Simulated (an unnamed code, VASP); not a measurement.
# AlP in two plane-wave programs, part 2 of 2

Wanted: the spread between two codes on one cell, functional and k mesh. The structure shown is the end of the unnamed-code relaxation below.

VASP 6.6.1 and the unnamed code.

So far. Step 3 (VASP: single point, PBE, pair 1): The run ends at a pressure of 0.22 GPa.

**6. VASP: single point, PBE, pair 2 (continued)**

Level of this step: PBE; plane waves and PAW (Al, P) (VASP).

Numbers of over 12 decimals in the logs are rounded to 6 here.

OUTCAR, selected parts (step 6):

```text
  Total       -0.0169032     -0.0169032      0.4055733      0.0000000      0.0000000     -0.0000000
  in kB       -0.6529637     -0.6529637     15.6671469      0.0000000      0.0000000     -0.0000000
  external PRESSURE =       4.7870732 kB  Pullay stress =       0.0000000 kB

 POSITION                                       TOTAL-FORCE (eV/Angst)
 -----------------------------------------------------------------------------------
      0.00000      0.00000      0.00000         0.000000      0.000000      0.000000
      4.15824      4.15824      4.04776        -0.000000     -0.000000     -0.000000
 -----------------------------------------------------------------------------------
    total drift:                                0.000001      0.000001      0.000002

  FREE ENERGIE OF THE ION-ELECTRON SYSTEM (eV)
  ---------------------------------------------------
  free  energy   TOTEN  =       -10.3734279653 eV

  energy  without entropy=      -10.3734279653  energy(sigma->0) =      -10.37342797

[... 1 part as in an earlier step ...]

[... 2 further parts left out ...]
[key lines of the parts left out:]
E-fermi :   5.2121
```

The run ends at a pressure of 0.48 GPa.

**7. Comparison**

Both answers:

| quantity | unnamed code | VASP | difference |
| --- | --- | --- | --- |
| pressure (GPa) | 0.55 | 0.48 | +0.07 |
| gap on the k mesh (eV) | 1.449 | 1.447 | +0.002 |

A gap on the mesh is an upper bound, since the band edges may lie between its points.

**8. The unnamed code: relaxation, PBE**

This run makes the geometry at which the two programs are then compared. The cell compared in this pair holds 41.34 Å³, against 41.48 Å³ for the pair before.

The structure compared here is the end of the unnamed-code relaxation.

input.yaml reads:

```yaml
crystal:
  lattice:
    - [0.0, 2.7721595288, 2.6709711812]
    - [2.7721595288, 0.0, 2.6709711812]
    - [2.7721595288, 2.7721595288, 0.0]
  atoms:
    - { symbol: Al, position: [0.0, 0.0, 0.0] }
    - { symbol: P, position: [0.75, 0.75, 0.75] }
  conventional_axes: [[-1, 1, 1], [1, -1, 1], [1, 1, -1]]
kpoints:
  mp_grid: { grid: [12, 12, 12] }
hamiltonian:
  xc: pbe
  pseudopotentials: { kind: paw, paw: { folder: soft_1 } }
scf:
  occupations: { method: fixed }
output:
  forces: true
  stress: true
  eigenvalues: true
relax:
  adjacent_minimum: "off"
  f_tol: 0.001
  max_steps: 60
  cell: { stress_tol: 0.01, fix: [c, angles] }
```

On the command line:

```sh
$ dft run input.yaml --threads 4 --pin off --max-ram 10240MiB --backend cpu --events-out ev --progress --plain --runs-dir out
```

The program printed:

```text
[...]
Crystal: 2 atoms, lattice volume = 41.052 Å³
Basis set: ecut = 420 eV, 829 PW (Γ), exchange–correlation on 54×54×54 points (8 copies of the dense FFT grid, shifted against one another)
Bands: 8, of which v1, the nominal top of the filled ones, is band 4 counted from 1 (3 counted from 0)
Symmetry: 8 space group operations
[...]
k-points: 163 of 1728 (time reversal used)
[...]
P = ⅓ Tr σ = 0.7957 GPa (7.957 kbar)
--- Band table (eV; the first three rows and the last of 163) ---
[...]
--- Relaxed structure (3 steps of the walk, 3 accepted, 1 SCFs on fresh bases) ---
[...]
cell:  # Å, volume = 41.3377 Å³
    - [0, 2.781785, 2.6709711812]
    - [2.781785, 0, 2.6709711812]
    - [2.781785, 2.781785, 0]
  atoms:
    - { symbol: Al, position: [0, 0, 0] }
    - { symbol: P, position: [0.75, 0.75, 0.75] }
[key lines of the parts left out:]
SCF converged after 5 iterations
Free energy (F): -1294.436189 eV
Fermi energy:    5.004865 eV
```

Elapsed: 5.3 s, on 4 threads of Arm Neoverse V2, shared host; peak memory 0.4 GiB.

**9. VASP: single point, PBE, pair 3**

The same cell, functional and mesh now go to VASP, with its own data sets.

INCAR reads:

```
SYSTEM = AlP
PREC = Accurate
ENCUT = 500
EDIFF = 1E-06
NELM = 120
ISMEAR = 0
SIGMA = 0.01
LREAL = .FALSE.
ALGO = Normal
GGA = PE
NBANDS = 10
LORBIT = 11
LWAVE = .FALSE.
LCHARG = .FALSE.
ISIF = 2
LASPH = .TRUE.
GGA_COMPAT = .FALSE.
EFERMI = MIDGAP
KPAR = 2
```

POSCAR reads:

```
AlP
1.0
    0.0000000000      2.7817846639      2.6709711812
    2.7817846639      0.0000000000      2.6709711812
    2.7817846639      2.7817846639      0.0000000000
Al P
1 1
Direct
    0.0000000000      0.0000000000      0.0000000000
    0.7500000000      0.7500000000      0.7500000000
```

KPOINTS reads:

```
Automatic mesh
0
Gamma
12 12 12
0 0 0
```

Potentials, in the order of the species: Al and P (PBE family, release 64).

On the command line:

```sh
$ mpirun -np 2 vasp_std
```

The program printed:

```text
[... set-up lines as in an earlier step ...]
 entering main loop
       N       E                     dE             d eps       ncg     rms          rms(c)
DAV:   1     0.116546836357E+02    0.11655E+02   -0.30832E+03  3276   0.589E+02
DAV:   2    -0.990636894693E+01   -0.21561E+02   -0.20536E+02  4390   0.908E+01
DAV:   3    -0.107066002142E+02   -0.80023E+00   -0.79909E+00  4040   0.178E+01
DAV:   4    -0.107131840117E+02   -0.65838E-02   -0.65832E-02  4040   0.195E+00
[...]
DAV:  10    -0.103681417313E+02   -0.16632E-03   -0.26394E-04  3616   0.929E-02    0.144E-02
DAV:  11    -0.103681434637E+02   -0.17323E-05   -0.29718E-05  4282   0.248E-02    0.929E-03
DAV:  12    -0.103681441073E+02   -0.64362E-06   -0.13848E-06  3488   0.775E-03
   1 F= -.10368144E+02 E0= -.10368144E+02  d E =0.000000E+00
```

Parts of OUTCAR (step 9):

```text
  Total       -0.0172767     -0.0172767      0.5978932      0.0000000     -0.0000000      0.0000000
  in kB       -0.6696168     -0.6696168     23.1733068      0.0000000     -0.0000000      0.0000000
  external PRESSURE =       7.2780244 kB  Pullay stress =       0.0000000 kB

 POSITION                                       TOTAL-FORCE (eV/Angst)
 -----------------------------------------------------------------------------------
      0.00000      0.00000      0.00000         0.000000      0.000000      0.000000
      4.17268      4.17268      4.00646        -0.000000     -0.000000     -0.000000
 -----------------------------------------------------------------------------------
    total drift:                                0.000001      0.000001      0.000002

  FREE ENERGIE OF THE ION-ELECTRON SYSTEM (eV)
  ---------------------------------------------------
  free  energy   TOTEN  =       -10.3681441073 eV

  energy  without entropy=      -10.3681441073  energy(sigma->0) =      -10.36814411

[... 1 part as in an earlier step ...]

[... 2 further parts left out ...]
[key lines of the parts left out:]
E-fermi :   5.2382
```

The run ends at a pressure of 0.73 GPa.

**10. Side by side**

Both answers:

| quantity | unnamed code | VASP | difference |
| --- | --- | --- | --- |
| pressure (GPa) | 0.80 | 0.73 | +0.07 |
| gap on the k mesh (eV) | 1.360 | 1.358 | +0.002 |

A gap on the mesh is an upper bound, since the band edges may lie between its points.

**11. Results**

```json
{
 "difference in gap on the k mesh (single point, PBE, pair 1)": "0.0016 eV",
 "difference in gap on the k mesh (single point, PBE, pair 2)": "0.0016 eV",
 "difference in gap on the k mesh (single point, PBE, pair 3)": "0.0017 eV"
}
```

In words: The difference in gap on the k mesh is 0.0017 eV (single point, PBE, pair 3), within the 0.08 eV picked in this series as the mark of a large difference. 5 further pairs of this series are not shown here. How closely two codes agree says nothing of how well the functional describes the real material.

[Lines on the potential files, build, host, timing and source positions are cut from VASP's logs without a mark.]

[Logs are printed without paths, hosts, clocks, repeated set-up lines and the standing remarks that a program may print on its own settings, such as how far it seeks lower states.]

[Hosts, paths, dates, database ids (printed as entryN), source tags and the programs' standing remarks are cut or masked in the printed files.]

[VASP runs that did not converge can be left out without a line of their own.]
